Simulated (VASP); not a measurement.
# PbBrF (P4/nmm) in VASP: single point with r2SCAN

Aim: the single point of PbBrF with r2SCAN.

Everything below comes from runs of VASP 6.6.1. Logs are shortened: lines on timing, memory, paths and dates and some standing lists are left out, and cuts for length are marked.

### 1 The cell of the first run

It takes space group P4/nmm (No. 129, tetragonal). Conventional cell: a = 4.213 Å, b = 4.213 Å, c = 7.651 Å, α = 90.00°, β = 90.00°, γ = 90.00°. Pb (site symmetry 4mm) has 4 F at 2.58 Å and 5 Br at 3.21 to 3.48 Å within 3.5 Å. Br (site symmetry 4mm) has 6 Pb at 3.21 to 4.17 Å and 4 F at 3.41 Å and 8 Br at 3.76 to 4.21 Å within 4.3 Å. Within 3.5 Å of F (site symmetry -4m2) lie 4 Pb at 2.58 Å and 4 F at 2.98 Å and 4 Br at 3.41 Å.

### 2 Single point, r2SCAN

File POSCAR:

```
PbBrF
1.0
    4.2133830000      0.0000000000      0.0000000000
    0.0000000000      4.2133830000      0.0000000000
    0.0000000000      0.0000000000      7.6506170000
Pb Br F
2 2 2
Direct
    0.0000000000      0.5000000000      0.1950000000
    0.5000000000      0.0000000000      0.8050000000
    0.0000000000      0.5000000000      0.6500000000
    0.5000000000      0.0000000000      0.3500000000
    0.5000000000      0.5000000000      0.0000000000
    0.0000000000      0.0000000000      0.0000000000
```

File INCAR.step1:

```
SYSTEM = PbBrF
PREC = Accurate
ENCUT = 520
ISMEAR = -1
SIGMA = 0.1
LREAL = .FALSE.
LASPH = .TRUE.
NELM = 80
NBANDS = 37
GGA = PE
ALGO = Normal
EDIFF = 1E-4
LWAVE = .TRUE.
LCHARG = .FALSE.
```

File INCAR.step2:

```
SYSTEM = PbBrF
PREC = Accurate
ENCUT = 520
EDIFF = 1E-6
ISMEAR = -1
SIGMA = 0.1
LREAL = .FALSE.
LASPH = .TRUE.
NELM = 80
ALGO = Normal
ISIF = 2
LWAVE = .FALSE.
LCHARG = .FALSE.
METAGGA = R2SCAN
LMIXTAU = .TRUE.
NBANDS = 37
ISTART = 1
```

File KPOINTS:

```
regular mesh
0
G
  6 6 4
  0 0 0
```

Potentials or basis: VASP PAW PBE potentials, release 64 (Pb_d, Br, F).

Launch:

```
$ cat potpaw_PBE.64/Pb_d/POTCAR potpaw_PBE.64/Br/POTCAR potpaw_PBE.64/F/POTCAR > POTCAR
$ cp INCAR.step1 INCAR
$ mpirun -np 1 vasp_std > vasp.out
$ cp INCAR.step2 INCAR
$ mpirun -np 1 vasp_std > vasp.out
```

OUTCAR:

```text
SYSTEM = PbBrF
   PREC = Accurate
   ENCUT = 520
   EDIFF = 1E-6
   ISMEAR = -1
   LREAL = .FALSE.
   LASPH = .TRUE.
   NELM = 80
   ISIF = 2
   METAGGA = R2SCAN
   ISTART = 1

 ion  position               nearest neighbor table
   1  0.000  0.500  0.195-   5 2.58   6 2.58   6 2.58   5 2.58   4 3.21   4 3.21   4 3.21   4 3.21

   2  0.500  0.000  0.805-   5 2.58   6 2.58   5 2.58   6 2.58   3 3.21   3 3.21   3 3.21   3 3.21

   3  0.000  0.500  0.650-   2 3.21   2 3.21   2 3.21   2 3.21
   4  0.500  0.000  0.350-   1 3.21   1 3.21   1 3.21   1 3.21
   5  0.500  0.500  0.000-   1 2.58   2 2.58   2 2.58   1 2.58
   6  0.000  0.000  0.000-   1 2.58   2 2.58   1 2.58   2 2.58

  LATTYP: Found a simple tetragonal cell.
 ALAT       =     4.2133830000
 C/A-ratio  =     1.8157895924

  Lattice vectors:

 A1 = (   4.2133830000,   0.0000000000,   0.0000000000)
 A2 = (   0.0000000000,   4.2133830000,   0.0000000000)
 A3 = (   0.0000000000,   0.0000000000,   7.6506170000)

Analysis of symmetry for initial positions (statically):
=====================================================================
 Subroutine PRICEL returns:
 Original cell was already a primitive cell.

 Routine SETGRP: Setting up the symmetry group for a
 simple tetragonal supercell.

 Subroutine GETGRP returns: Found 16 space group operations
 (whereof  8 operations were pure point group operations)
 out of a pool of 16 trial point group operations.

The static configuration has the point symmetry D_2d.
 The point group associated with its full space group is D_4h.

Analysis of symmetry for dynamics (positions and initial velocities):
=====================================================================
 Subroutine PRICEL returns:
 Original cell was already a primitive cell.

 Routine SETGRP: Setting up the symmetry group for a
 simple tetragonal supercell.

 Subroutine GETGRP returns: Found 16 space group operations
 (whereof  8 operations were pure point group operations)
 out of a pool of 16 trial point group operations.

The dynamic configuration has the point symmetry D_2d.
 The point group associated with its full space group is D_4h.

 Subroutine INISYM returns: Found 16 space group operations
 (whereof  8 operations are pure point group operations),
 and found     1 'primitive' translations

----------------------------------------------------------------------------------------

                                     Primitive cell

  volume of cell :     135.8183

  direct lattice vectors                    reciprocal lattice vectors
     4.213383000  0.000000000  0.000000000     0.237338974  0.000000000  0.000000000
     0.000000000  4.213383000  0.000000000     0.000000000  0.237338974  0.000000000
     0.000000000  0.000000000  7.650617000     0.000000000  0.000000000  0.130708412

  length of vectors
     4.213383000  4.213383000  7.650617000     0.237338974  0.237338974  0.130708412

  position of ions in fractional coordinates (direct lattice)
     0.000000000  0.500000000  0.195000000
     0.500000000  0.000000000  0.805000000
     0.000000000  0.500000000  0.650000000
     0.500000000  0.000000000  0.350000000
     0.500000000  0.500000000  0.000000000
     0.000000000  0.000000000  0.000000000

  ion indices of the primitive-cell ions
   primitive index   ion index
                 1           1
                 2           2
                 3           3
                 4           4
                 5           5
                 6           6

----------------------------------------------------------------------------------------

 KPOINTS: regular mesh

Automatic generation of k-mesh.
 Grid dimensions read from file:
 generate k-points for:    6    6    4

 Generating k-lattice:

  Cartesian coordinates                     Fractional coordinates (reciprocal lattice)
     0.039556496  0.000000000  0.000000000     0.166666667  0.000000000  0.000000000
     0.000000000  0.039556496  0.000000000     0.000000000  0.166666667  0.000000000
     0.000000000  0.000000000  0.032677103     0.000000000  0.000000000  0.250000000

  Length of vectors
     0.039556496  0.039556496  0.032677103

  Shift w.r.t. Gamma in fractional coordinates (k-lattice)
     0.000000000  0.000000000  0.000000000

 Subroutine IBZKPT returns following result:
 ===========================================

 Found     30 irreducible k-points:

 Following reciprocal coordinates:
            Coordinates               Weight
  0.000000  0.000000  0.000000      1.000000
  0.166667  0.000000  0.000000      4.000000
  0.333333  0.000000  0.000000      4.000000
  0.500000  0.000000  0.000000      2.000000
  0.166667  0.166667  0.000000      4.000000
  0.333333  0.166667  0.000000      8.000000
[... 16 lines left out ...]
  0.333333  0.000000  0.500000      4.000000
  0.500000  0.000000  0.500000      2.000000
 [... further k-points ...]
   k-points           NKPTS =     30   k-points in BZ     NKDIM =     30   number of bands    NBANDS=     37
   number of dos      NEDOS =    301   number of ions     NIONS =      6
   total plane-waves  NPLWV =  61440
   dimension x,y,z NGX =    32 NGY =   32 NGZ =   60
   dimension x,y,z NGXF=    64 NGYF=   64 NGZF=  120
   ions per type =               2   2   2
   NGX,Y,Z   is equivalent  to a cutoff of  12.63, 12.63, 13.04 a.u.
   NGXF,Y,Z  is equivalent  to a cutoff of  25.25, 25.25, 26.08 a.u.
 SYSTEM =  PbBrF
   PREC   = accura    normal or accurate (medium, high low for compatibility)
   ISTART =      1    job   : 0-new  1-cont  2-samecut
   ICHARG =      0    charge: 1-file 2-atom 10-const
   ISPIN  =      1    spin polarized calculation?
   LNONCOLLINEAR =      F non collinear calculations
   LSORBIT =      F    spin-orbit coupling
   LASPH  =      T    aspherical Exc in radial PAW
   ENCUT  =  520.0 eV  38.22 Ry    6.18 a.u.   7.83  7.83 14.23*2*pi/ulx,y,z
   NELM   =     80;   NELMIN=  2; NELMDL=  0     # of ELM steps
   EDIFF  = 0.1E-05   stopping-criterion for ELM
   LREAL  =      F    real-space projection
   EDIFFG = 0.1E-04   stopping-criterion for IOM
   NSW    =      0    number of steps for IOM
   IBRION =     -1    ionic relax: 0-MD 1-quasi-New 2-CG
   NFREE  =      0    steps in history (QN), initial steepest desc. (CG)
   ISIF   =      2    stress and relaxation
   ISYM   =      2    0-nonsym 1-usesym 2-fastsym
   POTIM  = 0.5000    time-step for ionic-motion
   TEBEG  =    0.0;   TEEND  =   0.0 temperature during run
   PSTRESS=    0.0 pullay stress
   NELECT =      56.0000    total number of electrons
   NUPDOWN=      -1.0000    fix difference up-down
   EMIN   =  10.00;   EMAX   =-10.00  energy-range for DOS
   EFERMI =   0.00;   METHOD = LEGACY
   ISMEAR =    -1;   SIGMA  =   0.10  broadening in eV -4-tet -1-fermi 0-gaus
   EFERMI_NEDOS =   21; number of points for ismear=-14 and -15
   IALGO  =     38    algorithm
   IMIX   =      4    mixing-type and parameters
     AMIX     =   0.40;   BMIX     =  1.00
     AMIX_MAG =   1.60;   BMIX_MAG =  1.00
  volume/ion in A,a.u.               =      22.64       152.76
  Fermi-wavevector in a.u.,A,eV,Ry     =   1.218479  2.302591 20.200450  1.484691
  Thomas-Fermi vector in A             =   2.353764
   LORBIT       =      0    0 simple, 1 ext, 2 COOP (PROOUT), +10 PAW based schemes
   METAGGA = R2SCAN    functional components
   LHFCALC =     F    Hartree Fock is set to
   AEXX    =    0.0000 exact exchange contribution
   IVDW    =     0    specifies the selected vdW correction
   LEPSILON=     F    determine dielectric tensor
   LRPA    =     F    only Hartree local field effects (RPA)
 non-spin polarized calculation
  energy-cutoff  :      520.00
  volume of cell :      135.82
 maximum number of plane-waves:      3674
 NGX is ok and might be reduce to    32
   NGX = 15   NGY = 15   NGZ = 29

 number of electron      55.9999982 magnetization

 Free energy of the ion-electron system (eV)
  ---------------------------------------------------
  ext. energy  EPLUGINS =         0.00000000
  ---------------------------------------------------
  free energy    TOTEN  =      -156.43307553 eV

  energy without entropy =     -156.43307550  energy(sigma->0) =     -156.43307552

 E-fermi :   4.0093     XC(G=0):  -9.9915

 val. band max:        2.3889186819   @ k =   0.0000   0.0000   0.5000
 cond. band min:       5.4296415399   @ k =   0.0000   0.0000   0.5000
 fundamental gap:      3.0407228580
 Fermi energy:         4.0092745223

 k-point     1 :       0.0000    0.0000    0.0000
  band No.  band energies     occupation
      1     -20.8011      2.00000
      2     -20.4658      2.00000
      3     -13.7358      2.00000
      4     -13.7124      2.00000
      5     -13.7087      2.00000
      6     -13.7087      2.00000
[... 29 lines left out ...]
     36      11.5900      0.00000
     37      12.4847      0.00000

 k-point     2 :       0.1667    0.0000    0.0000
  band No.  band energies     occupation
      1     -20.7774      2.00000
      2     -20.4871      2.00000
      3     -13.7281      2.00000
      4     -13.7107      2.00000
      5     -13.7075      2.00000
      6     -13.7062      2.00000
[... 29 lines left out ...]
     36      12.1957      0.00000
     37      12.4249      0.00000

 k-point     3 :       0.3333    0.0000    0.0000
  band No.  band energies     occupation
      1     -20.7139      2.00000
      2     -20.5463      2.00000
      3     -13.7166      2.00000
      4     -13.7080      2.00000
      5     -13.7020      2.00000
      6     -13.7010      2.00000
[... 29 lines left out ...]
     36      12.3124      0.00000
     37      12.7995      0.00000

 k-point     4 :       0.5000    0.0000    0.0000
  band No.  band energies     occupation
      1     -20.6289      2.00000
      2     -20.6289      2.00000
      3     -13.7117      2.00000
      4     -13.7117      2.00000
      5     -13.6963      2.00000
      6     -13.6963      2.00000
[... 29 lines left out ...]
     36      12.4000      0.00000
     37      12.5487      0.00000
[... 683 lines left out ...]
      1     -20.7774      2.00000
      2     -20.4872      2.00000
      3     -13.7186      2.00000
      4     -13.7141      2.00000
      5     -13.7081      2.00000
      6     -13.7052      2.00000
[... 29 lines left out ...]
     36      12.0797      0.00000
     37      13.3574      0.00000

 k-point    23 :       0.3333    0.0000    0.5000
  band No.  band energies     occupation
      1     -20.7138      2.00000
      2     -20.5463      2.00000
      3     -13.7198      2.00000
      4     -13.7156      2.00000
      5     -13.7009      2.00000
      6     -13.6901      2.00000
[... 29 lines left out ...]
     36      13.2546      0.00000
     37      13.2926      0.00000

 k-point    24 :       0.5000    0.0000    0.5000
  band No.  band energies     occupation
      1     -20.6290      2.00000
      2     -20.6290      2.00000
      3     -13.7182      2.00000
      4     -13.7182      2.00000
      5     -13.6972      2.00000
      6     -13.6972      2.00000
[... 29 lines left out ...]
     36      12.7220      0.00000
     37      14.1518      0.00000

 [... further k-points ...]
[... 5 lines left out ...]
  --------------------------------------------------------------------------------------
  -------------------------------------------------------------------------------------
  Total       -0.8800567     -0.8800567     -0.8593723      0.0000000     -0.0000000      0.0000000
  in kB      -10.3815661    -10.3815661    -10.1375633      0.0000000     -0.0000000      0.0000000
  external PRESSURE =     -10.3002318 kB  Pullay stress =       0.0000000 kB

 VOLUME and BASIS-vectors are now :
 -----------------------------------------------------------------------------
  energy-cutoff  :      520.00
  volume of cell :      135.82
      direct lattice vectors                 reciprocal lattice vectors
     4.213383000  0.000000000  0.000000000     0.237338974  0.000000000  0.000000000
     0.000000000  4.213383000  0.000000000     0.000000000  0.237338974  0.000000000
     0.000000000  0.000000000  7.650617000     0.000000000  0.000000000  0.130708412

 POSITION                                       TOTAL-FORCE (eV/Angst)
 -----------------------------------------------------------------------------------
      0.00000      2.10669      1.49187         0.000000     -0.000000     -0.289220
      2.10669      0.00000      6.15875         0.000000     -0.000000      0.289220
      0.00000      2.10669      4.97290         0.000000     -0.000000      0.022900
      2.10669      0.00000      2.67772         0.000000      0.000000     -0.022900
      2.10669      2.10669      0.00000         0.000000      0.000000     -0.000000
      0.00000      0.00000      0.00000         0.000000     -0.000000     -0.000000
 -----------------------------------------------------------------------------------
    total drift:                                0.000000     -0.000000     -0.000000

  FREE ENERGIE OF THE ION-ELECTRON SYSTEM (eV)
  ---------------------------------------------------
  free  energy   TOTEN  =      -156.4330755333 eV

  energy  without entropy=     -156.4330754977  energy(sigma->0) =     -156.43307552
```

Wall time 18 min (1 thread of Intel Xeon 8259CL, shared host); peak memory 0.33 GiB.

What came out:

- Free energy: -156.4331 eV
- Pressure: -1.0 GPa
- Largest force: 0.289 eV/Å
- Band gap on the k mesh: 3.04 eV

Forces on the atoms (eV/Å):
```
Pb   0.000  0.000 -0.289
Pb   0.000  0.000  0.289
Br   0.000  0.000  0.023
Br   0.000  0.000 -0.023
F    0.000  0.000  0.000
F    0.000  0.000  0.000
```

Levels at points of the mesh, in eV from the valence-band top:
```
           k point  band 24  band 25  band 26  band 27  band 28  band 29  band 30  band 31  band 32  band 33
(0.00, 0.00, 0.00)    -1.51    -1.51    -0.95    -0.95    -0.31     4.03     5.00     6.34     6.34     7.02
(0.50, 0.00, 0.00)    -1.20    -0.88    -0.88    -0.33    -0.33     4.37     4.37     5.33     5.33     5.97
(0.50, 0.50, 0.00)    -2.69    -1.32    -1.32    -0.75    -0.75     4.79     4.79     5.69     5.69     6.58
(0.00, 0.00, 0.50)    -1.69    -1.44    -0.77    -0.77     0.00     3.04     4.69     6.55     6.55     6.77
(0.50, 0.00, 0.50)    -1.09    -0.90    -0.90    -0.35    -0.35     4.16     4.16     5.37     5.37     5.53
(0.50, 0.50, 0.50)    -2.26    -1.99    -1.99    -1.09    -1.09     5.17     5.17     5.42     5.42     6.37
```

Caveat: the PAW data sets were made with another functional, which shifts forces and pressure a little; spin-orbit coupling is left out, which moves the levels of the heavy elements.
